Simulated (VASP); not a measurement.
# NdCd (Pm-3m) in VASP: a series of runs

Runs on NdCd. Level: PBEsol. Tasks: single point.

Everything below comes from runs of VASP 6.6.1. Logs are shortened: lines on timing, memory, paths and dates and some standing lists are left out, and cuts for length are marked.

## Step 1: The cell of the first run

The structure is cubic, space group Pm-3m (No. 221). Conventional cell: a = 3.812 Å, b = 3.812 Å, c = 3.812 Å, α = 90.00°, β = 90.00°, γ = 90.00°. Nd (site symmetry m-3m) has 8 Cd at 3.30 Å and 6 Nd at 3.81 Å within 4.3 Å. Within 4.3 Å of Cd (site symmetry m-3m) lie 8 Nd at 3.30 Å and 6 Cd at 3.81 Å.

## Step 2: Single point, PBEsol, collinear spin, ferromagnetic start

File INCAR:

```
  PREC = Accurate
  ENCUT = 520
  EDIFF = 1E-7
  ISMEAR = 0
  SIGMA = 0.1
  LREAL = F
  LASPH = T
  NELM = 150
  ALGO = Normal
  ISIF = 2
  LWAVE = F
  LCHARG = F
  ISPIN = 2
  MAGMOM = 2.1 0
  LORBIT = 11
  LMAXMIX = 6
  GGA = PS
  NBANDS = 24
```

File KPOINTS:

```
regular mesh
0
Gamma
  8 8 8
```

File POSCAR:

```
NdCd
1.0
    3.8123008254      0.0000000000      0.0000000000
    0.0000000000      3.8123008254      0.0000000000
    0.0000000000      0.0000000000      3.8123008254
Nd Cd
1 1
Direct
    0.5000000000      0.5000000000      0.5000000000
    0.0000000000      0.0000000000      0.0000000000
```

Potentials or basis: VASP PAW PBE potentials, release 64 (Nd, Cd).

Run with:

```console
> cat potpaw_PBE.64/Nd/POTCAR potpaw_PBE.64/Cd/POTCAR > POTCAR
> mpirun -np 1 vasp_std > vasp.out
```

OUTCAR:

```text
PREC = Accurate
   ENCUT = 520
   EDIFF = 1E-7
   ISMEAR = 0
   LREAL = F
   LASPH = T
   NELM = 150
   ISIF = 2
   ISPIN = 2
   LORBIT = 11
   GGA = PS

 ion  position               nearest neighbor table
   1  0.500  0.500  0.500-   2 3.30   2 3.30   2 3.30   2 3.30   2 3.30   2 3.30   2 3.30   2 3.30

   2  0.000  0.000  0.000-   1 3.30   1 3.30   1 3.30   1 3.30   1 3.30   1 3.30   1 3.30   1 3.30

  LATTYP: Found a simple cubic cell.
 ALAT       =     3.8123008254

  Lattice vectors:

 A1 = (   3.8123008254,   0.0000000000,   0.0000000000)
 A2 = (   0.0000000000,   3.8123008254,   0.0000000000)
 A3 = (   0.0000000000,   0.0000000000,   3.8123008254)

Analysis of symmetry for initial positions (statically):
=====================================================================
 Subroutine PRICEL returns:
 Original cell was already a primitive cell.

 Routine SETGRP: Setting up the symmetry group for a
 simple cubic supercell.

 Subroutine GETGRP returns: Found 48 space group operations
 (whereof 48 operations were pure point group operations)
 out of a pool of 48 trial point group operations.

The static configuration has the point symmetry O_h .

Analysis of symmetry for dynamics (positions and initial velocities):
=====================================================================
 Subroutine PRICEL returns:
 Original cell was already a primitive cell.

 Routine SETGRP: Setting up the symmetry group for a
 simple cubic supercell.

 Subroutine GETGRP returns: Found 48 space group operations
 (whereof 48 operations were pure point group operations)
 out of a pool of 48 trial point group operations.

The dynamic configuration has the point symmetry O_h .

Analysis of structural, dynamic, and magnetic symmetry:
=====================================================================
 Subroutine PRICEL returns:
 Original cell was already a primitive cell.

 Routine SETGRP: Setting up the symmetry group for a
 simple cubic supercell.

 Subroutine GETGRP returns: Found 48 space group operations
 (whereof 48 operations were pure point group operations)
 out of a pool of 48 trial point group operations.

The overall configuration has the point symmetry O_h .

 Subroutine INISYM returns: Found 48 space group operations
 (whereof 48 operations are pure point group operations),
 and found     1 'primitive' translations

----------------------------------------------------------------------------------------

                                     Primitive cell

  volume of cell :      55.4066

  direct lattice vectors                    reciprocal lattice vectors
     3.812300825  0.000000000  0.000000000     0.262308786  0.000000000  0.000000000
     0.000000000  3.812300825  0.000000000     0.000000000  0.262308786  0.000000000
     0.000000000  0.000000000  3.812300825     0.000000000  0.000000000  0.262308786

  length of vectors
     3.812300825  3.812300825  3.812300825     0.262308786  0.262308786  0.262308786

  position of ions in fractional coordinates (direct lattice)
     0.500000000  0.500000000  0.500000000
     0.000000000  0.000000000  0.000000000

  ion indices of the primitive-cell ions
   primitive index   ion index
                 1           1
                 2           2

----------------------------------------------------------------------------------------

 KPOINTS: regular mesh

Automatic generation of k-mesh.
 Grid dimensions read from file:
 generate k-points for:    8    8    8

 Generating k-lattice:

  Cartesian coordinates                     Fractional coordinates (reciprocal lattice)
     0.032788598  0.000000000  0.000000000     0.125000000  0.000000000  0.000000000
     0.000000000  0.032788598  0.000000000     0.000000000  0.125000000  0.000000000
     0.000000000  0.000000000  0.032788598     0.000000000  0.000000000  0.125000000

  Length of vectors
     0.032788598  0.032788598  0.032788598

  Shift w.r.t. Gamma in fractional coordinates (k-lattice)
     0.000000000  0.000000000  0.000000000

 Subroutine IBZKPT returns following result:
 ===========================================

 Found     35 irreducible k-points:

 Following reciprocal coordinates:
            Coordinates               Weight
  0.000000  0.000000  0.000000      1.000000
  0.125000  0.000000  0.000000      6.000000
  0.250000  0.000000  0.000000      6.000000
  0.375000  0.000000  0.000000      6.000000
  0.500000  0.000000  0.000000      3.000000
  0.125000  0.125000  0.000000     12.000000
[... 16 lines left out ...]
  0.375000  0.375000  0.125000     24.000000
  0.500000  0.375000  0.125000     24.000000
 [... further k-points ...]
   k-points           NKPTS =     35   k-points in BZ     NKDIM =     35   number of bands    NBANDS=     24
   number of dos      NEDOS =    301   number of ions     NIONS =      2
   total plane-waves  NPLWV =  21952
   dimension x,y,z NGX =    28 NGY =   28 NGZ =   28
   dimension x,y,z NGXF=    56 NGYF=   56 NGZF=   56
   ions per type =               1   1
   NGX,Y,Z   is equivalent  to a cutoff of  12.21, 12.21, 12.21 a.u.
   NGXF,Y,Z  is equivalent  to a cutoff of  24.42, 24.42, 24.42 a.u.
 SYSTEM =  unknown system
   PREC   = accura    normal or accurate (medium, high low for compatibility)
   ISTART =      0    job   : 0-new  1-cont  2-samecut
   ICHARG =      2    charge: 1-file 2-atom 10-const
   ISPIN  =      2    spin polarized calculation?
   LNONCOLLINEAR =      F non collinear calculations
   LSORBIT =      F    spin-orbit coupling
   LASPH  =      T    aspherical Exc in radial PAW
   ENCUT  =  520.0 eV  38.22 Ry    6.18 a.u.   7.09  7.09  7.09*2*pi/ulx,y,z
   NELM   =    150;   NELMIN=  2; NELMDL= -5     # of ELM steps
   EDIFF  = 0.1E-06   stopping-criterion for ELM
   LREAL  =      F    real-space projection
   EDIFFG = 0.1E-05   stopping-criterion for IOM
   NSW    =      0    number of steps for IOM
   IBRION =     -1    ionic relax: 0-MD 1-quasi-New 2-CG
   NFREE  =      0    steps in history (QN), initial steepest desc. (CG)
   ISIF   =      2    stress and relaxation
   ISYM   =      2    0-nonsym 1-usesym 2-fastsym
   POTIM  = 0.5000    time-step for ionic-motion
   TEBEG  =    0.0;   TEEND  =   0.0 temperature during run
   PSTRESS=    0.0 pullay stress
   NELECT =      26.0000    total number of electrons
   NUPDOWN=      -1.0000    fix difference up-down
   EMIN   =  10.00;   EMAX   =-10.00  energy-range for DOS
   EFERMI =   0.00;   METHOD = LEGACY
   ISMEAR =     0;   SIGMA  =   0.10  broadening in eV -4-tet -1-fermi 0-gaus
   EFERMI_NEDOS =   21; number of points for ismear=-14 and -15
   IALGO  =     38    algorithm
   IMIX   =      4    mixing-type and parameters
     AMIX     =   0.40;   BMIX     =  1.00
     AMIX_MAG =   1.60;   BMIX_MAG =  1.00
  volume/ion in A,a.u.               =      27.70       186.95
  Fermi-wavevector in a.u.,A,eV,Ry     =   1.272171  2.404054 22.019924  1.618419
  Thomas-Fermi vector in A             =   2.405064
   LORBIT       =     11    0 simple, 1 ext, 2 COOP (PROOUT), +10 PAW based schemes
   GGA     = PS    functional components
   LHFCALC =     F    Hartree Fock is set to
   AEXX    =    0.0000 exact exchange contribution
   IVDW    =     0    specifies the selected vdW correction
   LEPSILON=     F    determine dielectric tensor
   LRPA    =     F    only Hartree local field effects (RPA)
 spin polarized calculation
 Gauss-broadening in eV      SIGMA  =   0.10
  energy-cutoff  :      520.00
  volume of cell :       55.41
 maximum number of plane-waves:      1504
   NGX = 15   NGY = 15   NGZ = 15

 number of electron      25.9999993 magnetization       3.9751257

 Free energy of the ion-electron system (eV)
  ---------------------------------------------------
  ext. energy  EPLUGINS =         0.00000000
  ---------------------------------------------------
  free energy    TOTEN  =        -8.60762577 eV

  energy without entropy =       -8.55041035  energy(sigma->0) =       -8.57901806

 E-fermi :   3.7987     XC(G=0): -10.5134

 val. band max:        3.7971419942   @ k =   0.2500   0.0000   0.0000
 cond. band min:       3.7991321513   @ k =   0.5000   0.2500   0.1250
 fundamental gap:      0.0019901571
 Fermi energy:         3.7986509540

 spin component 1

 k-point     1 :       0.0000    0.0000    0.0000
  band No.  band energies     occupation
      1     -33.4979      1.00000
      2     -14.5642      1.00000
      3     -14.5642      1.00000
      4     -14.5641      1.00000
      5      -4.8947      1.00000
      6      -4.8947      1.00000
[... 16 lines left out ...]
     23       8.7433      0.00000
     24       8.7433      0.00000
[... 598 lines left out ...]
      2     -14.9709      1.00000
      3     -14.8974      1.00000
      4     -14.5521      1.00000
      5      -4.8390      1.00000
      6      -4.7412      1.00000
[... 16 lines left out ...]
     23       9.0016      0.00000
     24       9.5441      0.00000

 [... further k-points ...]

 spin component 2

 k-point     1 :       0.0000    0.0000    0.0000
  band No.  band energies     occupation
      1     -31.8852      1.00000
      2     -13.3047      1.00000
      3     -13.3047      1.00000
      4     -13.3047      1.00000
      5      -4.8551      1.00000
      6      -4.8551      1.00000
[... 16 lines left out ...]
     23       9.3421      0.00000
     24       9.3421      0.00000
[... 598 lines left out ...]
      2     -13.7455      1.00000
      3     -13.6649      1.00000
      4     -13.2888      1.00000
      5      -4.8009      1.00000
      6      -4.7128      1.00000
[... 16 lines left out ...]
     23       9.5471      0.00000
     24      10.4386      0.00000

 [... further k-points ...]
[... 5 lines left out ...]
  --------------------------------------------------------------------------------------
  -------------------------------------------------------------------------------------
  Total       -0.0966251     -0.0966251     -0.0966251     -0.0000000      0.0000000     -0.0000000
  in kB       -2.7940812     -2.7940812     -2.7940812     -0.0000000      0.0000000     -0.0000000
  external PRESSURE =      -2.7940812 kB  Pullay stress =       0.0000000 kB

 VOLUME and BASIS-vectors are now :
 -----------------------------------------------------------------------------
  energy-cutoff  :      520.00
  volume of cell :       55.41
      direct lattice vectors                 reciprocal lattice vectors
     3.812300825  0.000000000  0.000000000     0.262308786  0.000000000  0.000000000
     0.000000000  3.812300825  0.000000000     0.000000000  0.262308786  0.000000000
     0.000000000  0.000000000  3.812300825     0.000000000  0.000000000  0.262308786

 POSITION                                       TOTAL-FORCE (eV/Angst)
 -----------------------------------------------------------------------------------
      1.90615      1.90615      1.90615         0.000000      0.000000      0.000000
      0.00000      0.00000      0.00000         0.000000      0.000000      0.000000
 -----------------------------------------------------------------------------------
    total drift:                                0.000000      0.000000      0.000000

  FREE ENERGIE OF THE ION-ELECTRON SYSTEM (eV)
  ---------------------------------------------------
  free  energy   TOTEN  =        -8.6076257680 eV

  energy  without entropy=       -8.5504103518  energy(sigma->0) =       -8.57901806

 total charge

# of ion       s       p       d       f       tot
--------------------------------------------------
    1        1.997   5.406   0.462   3.316  11.181
    2        0.625   0.323   9.437   0.000  10.384
--------------------------------------------------
tot          2.622   5.729   9.899   3.316  21.566

 magnetization (x)

# of ion       s       p       d       f       tot
--------------------------------------------------
    1       -0.007  -0.104   0.130   3.276   3.295
    2       -0.009   0.042   0.007   0.000   0.040
--------------------------------------------------
tot         -0.015  -0.062   0.138   3.276   3.336
```

Run time: 3.7 min. Hardware: 1 thread of Oxide Virtual Turin-like, shared host; peak memory 0.2 GiB.

Results:

```
Free energy                                           : -8.6076 eV
Pressure                                              : -0.3 GPa
Band gap on the k mesh                                : zero (filled and empty bands overlap)
Net moment                                            : 3.98 μB per cell
Site moments                                          : Nd +3.29; Cd +0.04 μB
Valence electrons inside the program's atomic spheres : Nd 11.18; Cd 10.38
```

Levels at points of the mesh, in eV from the Fermi level:
Spin up:
| k point | band 13 | band 14 | band 15 | band 16 | band 17 | band 18 |
| --- | --- | --- | --- | --- | --- | --- |
| (0.00, 0.00, 0.00) | -0.10 | -0.10 | -0.10 | -0.10 | 0.41 | 0.41 |
| (0.50, 0.00, 0.00) | -0.11 | 0.04 | 0.04 | 0.12 | 0.33 | 0.51 |
| (0.50, 0.50, 0.00) | -0.24 | -0.02 | -0.02 | 0.09 | 0.28 | 0.58 |
| (0.50, 0.50, 0.50) | -1.35 | -0.08 | -0.08 | -0.08 | 0.55 | 0.55 |
Spin down:
| k point | band 9 | band 10 | band 11 | band 12 | band 13 | band 14 |
| --- | --- | --- | --- | --- | --- | --- |
| (0.00, 0.00, 0.00) | -8.42 | -6.02 | 0.66 | 0.66 | 2.03 | 2.03 |
| (0.50, 0.00, 0.00) | -8.37 | -3.15 | -2.48 | 0.95 | 1.77 | 1.77 |
| (0.50, 0.50, 0.00) | -8.22 | -3.50 | 0.52 | 0.52 | 1.05 | 2.24 |
| (0.50, 0.50, 0.50) | -8.22 | -1.48 | -1.48 | -1.48 | -0.63 | 2.21 |

Caveat: the magnetic or orbital state may not be the lowest; the PAW data sets were made with another functional, which shifts forces and pressure a little; spin-orbit coupling is left out, which moves the levels of the heavy elements; semilocal functionals describe open f shells poorly, which spoils levels, moments and volumes. The state reached can hang on the start; a lower one may exist.

## Step 3: Single point, PBEsol, collinear spin, ferromagnetic start

This run uses another cell than the first one, of 28.41 Å³/atom.

File INCAR:

```
PREC = Accurate
ENCUT = 520
EDIFF = 1E-7
ISMEAR = 0
SIGMA = 0.1
LREAL = False
LASPH = True
NELM = 150
ALGO = Normal
ISIF = 2
LWAVE = False
LCHARG = True
ISPIN = 2
MAGMOM = 2.1 0
LORBIT = 11
LMAXMIX = 6
GGA = PS
LELF = True
LVHAR = True
NBANDS = 24
```

File KPOINTS:

```
Automatic mesh
0
Gamma
  8 8 8
```

File POSCAR:

```
NdCd
1.0
    3.8446100000      0.0000000000      0.0000000000
    0.0000000000      3.8446100000      0.0000000000
    0.0000000000      0.0000000000      3.8446100000
Nd Cd
1 1
Direct
    0.5000000000      0.5000000000      0.5000000000
    0.0000000000      0.0000000000      0.0000000000
```

Potentials or basis: VASP PAW PBE potentials, release 64 (Nd, Cd).

Run with:

```console
> cat potpaw_PBE.64/Nd/POTCAR potpaw_PBE.64/Cd/POTCAR > POTCAR
> mpirun -np 1 vasp_std > vasp.out
```

Wall time 4.3 min (1 thread of Oxide Virtual Turin-like, shared host); peak memory 0.22 GiB.

The run converged. Its results:

- Free energy: -8.6013 eV
- Pressure: -1.3 GPa
- Band gap on the k mesh: zero (filled and empty bands overlap)
- Net moment: 3.97 μB per cell
- Site moments: Nd +3.30; Cd +0.04 μB
- Valence electrons inside the program's atomic spheres: Nd 11.18; Cd 10.37

Levels at points of the mesh, in eV from the Fermi level:
Spin up:
```csv
k point,band 12,band 13,band 14,band 15,band 16,band 17,band 18,band 19
"(0.00, 0.00, 0.00)",-0.10,-0.10,-0.10,-0.07,-0.07,0.41,0.41,0.41
"(0.50, 0.00, 0.00)",-0.22,-0.12,0.04,0.04,0.15,0.34,0.50,0.50
"(0.50, 0.50, 0.00)",-0.24,-0.24,-0.03,-0.03,0.08,0.27,0.57,0.92
"(0.50, 0.50, 0.50)",-1.81,-1.35,-0.08,-0.08,-0.08,0.55,0.55,0.55
```
Spin down:
```
           k point  band 7  band 8  band 9  band 10  band 11  band 12  band 13  band 14  band 15  band 16
(0.00, 0.00, 0.00)   -8.40   -8.40   -8.40    -5.95     0.66     0.66     2.03     2.03     2.03     2.39
(0.50, 0.00, 0.00)   -8.41   -8.38   -8.34    -3.17    -2.45     0.96     1.75     1.75     1.90     2.13
(0.50, 0.50, 0.00)   -8.50   -8.49   -8.21    -3.46     0.49     0.49     1.01     2.24     2.32     2.32
(0.50, 0.50, 0.50)   -8.44   -8.20   -8.20    -1.41    -1.41    -1.41    -0.66     2.21     2.21     2.21
```

Caveat: the magnetic or orbital state may not be the lowest; the PAW data sets were made with another functional, which shifts forces and pressure a little; spin-orbit coupling is left out, which moves the levels of the heavy elements; semilocal functionals describe open f shells poorly, which spoils levels, moments and volumes. The state reached can hang on the start; a lower one may exist.

[end of part 1 of 2]
